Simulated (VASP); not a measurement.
# Si (P6_3/mmc) in VASP: further runs, part 2 of 2

VASP 6.6.1.

## Step 3: Single point, PBE

This run uses another cell than the first one, of 18.94 Å³/atom, 0.983 times its volume.

File INCAR:

```
PREC = Accurate
ENCUT = 520
EDIFF = 1E-7
ISMEAR = -1
SIGMA = 0.1
LREAL = F
LASPH = T
NELM = 60
ALGO = Normal
ISIF = 2
LWAVE = F
LCHARG = F
GGA = PE
NBANDS = 16
```

File KPOINTS:

```
Automatic mesh
0
Gamma
  6 6 4
```

File POSCAR:

```
Si
1.0
    3.7559381447      0.0000000000      0.0000000000
   -1.8779690724      3.2527378484      0.0000000000
    0.0000000000      0.0000000000      6.2022510215
Si
4
Direct
    0.3333333333      0.6666666667      0.0630337836
    0.6666666667      0.3333333333      0.5630337836
    0.3333333333      0.6666666667      0.4369662164
    0.6666666667      0.3333333333      0.9369662164
```

Potentials or basis: VASP PAW PBE potentials, release 64 (Si).

Launch:

```bash
$ cat potpaw_PBE.64/Si/POTCAR > POTCAR
$ mpirun -np 1 vasp_std > vasp.out
```

OUTCAR:

```text
PREC = Accurate
   ENCUT = 520
   EDIFF = 1E-7
   ISMEAR = -1
   LREAL = F
   LASPH = T
   NELM = 60
   ISIF = 2
   GGA = PE

 ion  position               nearest neighbor table
   1  0.333  0.667  0.063-   4 2.31   4 2.31   4 2.31   3 2.32
   2  0.667  0.333  0.563-   3 2.31   3 2.31   3 2.31   4 2.32
   3  0.333  0.667  0.437-   2 2.31   2 2.31   2 2.31   1 2.32
   4  0.667  0.333  0.937-   1 2.31   1 2.31   1 2.31   2 2.32

  LATTYP: Found a hexagonal cell.
 ALAT       =     3.7559381447
 C/A-ratio  =     1.6513187338

  Lattice vectors:

 A1 = (   3.7559381447,   0.0000000000,   0.0000000000)
 A2 = (  -1.8779690724,   3.2527378484,   0.0000000000)
 A3 = (   0.0000000000,   0.0000000000,   6.2022510215)

Analysis of symmetry for initial positions (statically):
=====================================================================
 Subroutine PRICEL returns:
 Original cell was already a primitive cell.

 Routine SETGRP: Setting up the symmetry group for a
 hexagonal supercell.

 Subroutine GETGRP returns: Found 24 space group operations
 (whereof 12 operations were pure point group operations)
 out of a pool of 24 trial point group operations.

The static configuration has the point symmetry D_3d.
 The point group associated with its full space group is D_6h.

Analysis of symmetry for dynamics (positions and initial velocities):
=====================================================================
 Subroutine PRICEL returns:
 Original cell was already a primitive cell.

 Routine SETGRP: Setting up the symmetry group for a
 hexagonal supercell.

 Subroutine GETGRP returns: Found 24 space group operations
 (whereof 12 operations were pure point group operations)
 out of a pool of 24 trial point group operations.

The dynamic configuration has the point symmetry D_3d.
 The point group associated with its full space group is D_6h.

 Subroutine INISYM returns: Found 24 space group operations
 (whereof 12 operations are pure point group operations),
 and found     1 'primitive' translations

----------------------------------------------------------------------------------------

                                     Primitive cell

  volume of cell :      75.7734

  direct lattice vectors                    reciprocal lattice vectors
     3.755938145  0.000000000  0.000000000     0.266245066  0.153716661  0.000000000
    -1.877969072  3.252737848  0.000000000     0.000000000  0.307433321  0.000000000
     0.000000000  0.000000000  6.202251022     0.000000000  0.000000000  0.161231784

  length of vectors
     3.755938145  3.755938145  6.202251022     0.307433321  0.307433321  0.161231784

  position of ions in fractional coordinates (direct lattice)
     0.333333333  0.666666667  0.063033784
     0.666666667  0.333333333  0.563033784
     0.333333333  0.666666667  0.436966216
     0.666666667  0.333333333  0.936966216

  ion indices of the primitive-cell ions
   primitive index   ion index
                 1           1
                 2           2
                 3           3
                 4           4

----------------------------------------------------------------------------------------

 KPOINTS: Automatic mesh

Automatic generation of k-mesh.
 Grid dimensions read from file:
 generate k-points for:    6    6    4

 Generating k-lattice:

  Cartesian coordinates                     Fractional coordinates (reciprocal lattice)
     0.044374178  0.025619443  0.000000000     0.166666667 -0.000000000  0.000000000
     0.000000000  0.051238887  0.000000000     0.000000000  0.166666667  0.000000000
     0.000000000  0.000000000  0.040307946     0.000000000  0.000000000  0.250000000

  Length of vectors
     0.051238887  0.051238887  0.040307946

  Shift w.r.t. Gamma in fractional coordinates (k-lattice)
     0.000000000  0.000000000  0.000000000

 Subroutine IBZKPT returns following result:
 ===========================================

 Found     21 irreducible k-points:

 Following reciprocal coordinates:
            Coordinates               Weight
  0.000000  0.000000  0.000000      1.000000
  0.166667  0.000000  0.000000      6.000000
  0.333333  0.000000  0.000000      6.000000
  0.500000  0.000000  0.000000      3.000000
  0.166667  0.166667  0.000000      6.000000
  0.333333  0.166667  0.000000     12.000000
[... 13 lines left out ...]
  0.333333  0.166667  0.500000     12.000000
  0.333333  0.333333  0.500000      2.000000
   k-points           NKPTS =     21   k-points in BZ     NKDIM =     21   number of bands    NBANDS=     16
   number of dos      NEDOS =    301   number of ions     NIONS =      4
   total plane-waves  NPLWV =  37632
   dimension x,y,z NGX =    28 NGY =   28 NGZ =   48
   dimension x,y,z NGXF=    56 NGYF=   56 NGZF=   96
   ions per type =               4
   NGX,Y,Z   is equivalent  to a cutoff of  12.39, 12.39, 12.87 a.u.
   NGXF,Y,Z  is equivalent  to a cutoff of  24.79, 24.79, 25.73 a.u.
 SYSTEM =  unknown system
   PREC   = accura    normal or accurate (medium, high low for compatibility)
   ISTART =      0    job   : 0-new  1-cont  2-samecut
   ICHARG =      2    charge: 1-file 2-atom 10-const
   ISPIN  =      1    spin polarized calculation?
   LNONCOLLINEAR =      F non collinear calculations
   LSORBIT =      F    spin-orbit coupling
   LASPH  =      T    aspherical Exc in radial PAW
   ENCUT  =  520.0 eV  38.22 Ry    6.18 a.u.   6.98  6.98 11.53*2*pi/ulx,y,z
   NELM   =     60;   NELMIN=  2; NELMDL= -5     # of ELM steps
   EDIFF  = 0.1E-06   stopping-criterion for ELM
   LREAL  =      F    real-space projection
   EDIFFG = 0.1E-05   stopping-criterion for IOM
   NSW    =      0    number of steps for IOM
   IBRION =     -1    ionic relax: 0-MD 1-quasi-New 2-CG
   NFREE  =      0    steps in history (QN), initial steepest desc. (CG)
   ISIF   =      2    stress and relaxation
   ISYM   =      2    0-nonsym 1-usesym 2-fastsym
   POTIM  = 0.5000    time-step for ionic-motion
   TEBEG  =    0.0;   TEEND  =   0.0 temperature during run
   PSTRESS=    0.0 pullay stress
   NELECT =      16.0000    total number of electrons
   NUPDOWN=      -1.0000    fix difference up-down
   EMIN   =  10.00;   EMAX   =-10.00  energy-range for DOS
   EFERMI =   0.00;   METHOD = LEGACY
   ISMEAR =    -1;   SIGMA  =   0.10  broadening in eV -4-tet -1-fermi 0-gaus
   EFERMI_NEDOS =   21; number of points for ismear=-14 and -15
   IALGO  =     38    algorithm
   IMIX   =      4    mixing-type and parameters
     AMIX     =   0.40;   BMIX     =  1.00
     AMIX_MAG =   1.60;   BMIX_MAG =  1.00
  volume/ion in A,a.u.               =      18.94       127.84
  Fermi-wavevector in a.u.,A,eV,Ry     =   0.974861  1.842220 12.930342  0.950353
  Thomas-Fermi vector in A             =   2.105354
   LORBIT       =      0    0 simple, 1 ext, 2 COOP (PROOUT), +10 PAW based schemes
   GGA     = PE    functional components
[... 5 lines left out ...]
 non-spin polarized calculation
  energy-cutoff  :      520.00
  volume of cell :       75.77
 maximum number of plane-waves:      2052
 NGX is ok and might be reduce to    28
   NGX = 13   NGY = 13   NGZ = 23

 number of electron      15.9999999 magnetization

 Free energy of the ion-electron system (eV)
  ---------------------------------------------------
  ext. energy  EPLUGINS =         0.00000000
  ---------------------------------------------------
  free energy    TOTEN  =       -21.49303418 eV

  energy without entropy =      -21.48748171  energy(sigma->0) =      -21.49025795

 E-fermi :   6.7803     XC(G=0):  -9.6216

 val. band max:        6.6892770482   @ k =   0.0000   0.0000   0.0000
 cond. band min:       6.9611970692   @ k =   0.5000   0.0000   0.0000
 fundamental gap:      0.2719200210
 Fermi energy:         6.7803299103

 k-point     1 :       0.0000    0.0000    0.0000
  band No.  band energies     occupation
      1      -5.9616      2.00000
      2      -3.5155      2.00000
      3      -0.8585      2.00000
      4       5.0701      2.00000
      5       5.0701      2.00000
      6       6.2985      1.98396
[... 8 lines left out ...]
     15      10.9061      0.00000
     16      12.5401      0.00000
[... 362 lines left out ...]
 k-point    21 :       0.3333    0.3333    0.5000
  band No.  band energies     occupation
      1      -2.3017      2.00000
      2      -2.3017      2.00000
      3      -0.9673      2.00000
      4      -0.9673      2.00000
      5       1.8916      2.00000
      6       1.8916      2.00000
[... 8 lines left out ...]
     15      12.9733      0.00000
     16      12.9733      0.00000

------------------------ aborting loop because EDIFF is reached ----------------------------------------

  FORCE on cell =-STRESS in cart. coord.  units (eV):
  Direction    XX          YY          ZZ          XY          YZ          ZX
  --------------------------------------------------------------------------------------
  -------------------------------------------------------------------------------------
  Total        3.7339251      3.7339251      3.7410062     -0.0000000      0.0000000      0.0000000
  in kB       78.9513118     78.9513118     79.1010371     -0.0000000      0.0000000      0.0000000
  external PRESSURE =      79.0012202 kB  Pullay stress =       0.0000000 kB

 VOLUME and BASIS-vectors are now :
 -----------------------------------------------------------------------------
  energy-cutoff  :      520.00
  volume of cell :       75.77
      direct lattice vectors                 reciprocal lattice vectors
     3.755938145  0.000000000  0.000000000     0.266245066  0.153716661  0.000000000
    -1.877969072  3.252737848  0.000000000     0.000000000  0.307433321  0.000000000
     0.000000000  0.000000000  6.202251022     0.000000000  0.000000000  0.161231784

 POSITION                                       TOTAL-FORCE (eV/Angst)
 -----------------------------------------------------------------------------------
     -0.00000      2.16849      0.39095        -0.000000      0.000000     -0.000745
      1.87797      1.08425      3.49208         0.000000     -0.000000     -0.000745
     -0.00000      2.16849      2.71017        -0.000000      0.000000      0.000745
      1.87797      1.08425      5.81130         0.000000     -0.000000      0.000745
 -----------------------------------------------------------------------------------
    total drift:                               -0.000000      0.000000     -0.000000

  FREE ENERGIE OF THE ION-ELECTRON SYSTEM (eV)
  ---------------------------------------------------
  free  energy   TOTEN  =       -21.4930341824 eV

  energy  without entropy=      -21.4874817117  energy(sigma->0) =      -21.49025795
```

OSZICAR:

```text
N       E                     dE             d eps       ncg     rms          rms(c)
DAV:   1     0.259398648117E+02    0.25940E+02   -0.60494E+03   672   0.822E+02
DAV:   2    -0.201702753615E+02   -0.46110E+02   -0.41702E+02   936   0.122E+02
DAV:   3    -0.219119110474E+02   -0.17416E+01   -0.17312E+01   896   0.223E+01
DAV:   4    -0.219306951779E+02   -0.18784E-01   -0.18782E-01   824   0.299E+00
DAV:   5    -0.219310102349E+02   -0.31506E-03   -0.31505E-03   864   0.365E-01    0.743E+00
DAV:   6    -0.216246493858E+02    0.30636E+00   -0.12596E-01   784   0.170E+00    0.455E+00
DAV:   7    -0.214906832670E+02    0.13397E+00   -0.25637E-01   784   0.252E+00    0.305E-01
DAV:   8    -0.214924728605E+02   -0.17896E-02   -0.18607E-02   808   0.693E-01    0.113E-01
DAV:   9    -0.214929124367E+02   -0.43958E-03   -0.65066E-04   880   0.150E-01    0.894E-02
DAV:  10    -0.214930320497E+02   -0.11961E-03   -0.15392E-04   752   0.622E-02    0.163E-02
DAV:  11    -0.214930328294E+02   -0.77968E-06   -0.55710E-06   904   0.130E-02    0.862E-03
DAV:  12    -0.214930343256E+02   -0.14961E-05   -0.14763E-06   752   0.675E-03    0.186E-03
DAV:  13    -0.214930341772E+02    0.14838E-06   -0.29454E-07   816   0.279E-03    0.592E-04
DAV:  14    -0.214930341824E+02   -0.52362E-08   -0.14618E-08   472   0.766E-04
   1 F= -.21493034E+02 E0= -.21490258E+02  d E =-.555247E-02
```

stdout:

```text
POSCAR found type information on POSCAR Si
 POSCAR found :  1 types and       4 ions
 scaLAPACK will be used
 LDA part: xc-table for (Slater+PW92), standard interpolation
 POSCAR, INCAR and KPOINTS ok, starting setup
 FFT: planning ... GRIDC
 FFT: planning ... GRID_SOFT
 FFT: planning ... GRID
 WAVECAR not read
 entering main loop
```

It took 24 s on 1 thread of Intel Xeon 6975P-C, shared host; peak memory 0.18 GiB.

What came out:

```yaml
Free_energy: -21.4930 eV
Pressure: 7.9 GPa
Band_gap_on_the_k_mesh: 0.27 eV, indirect (least direct gap 1.18 eV)
```

A k mesh can miss the band edges.
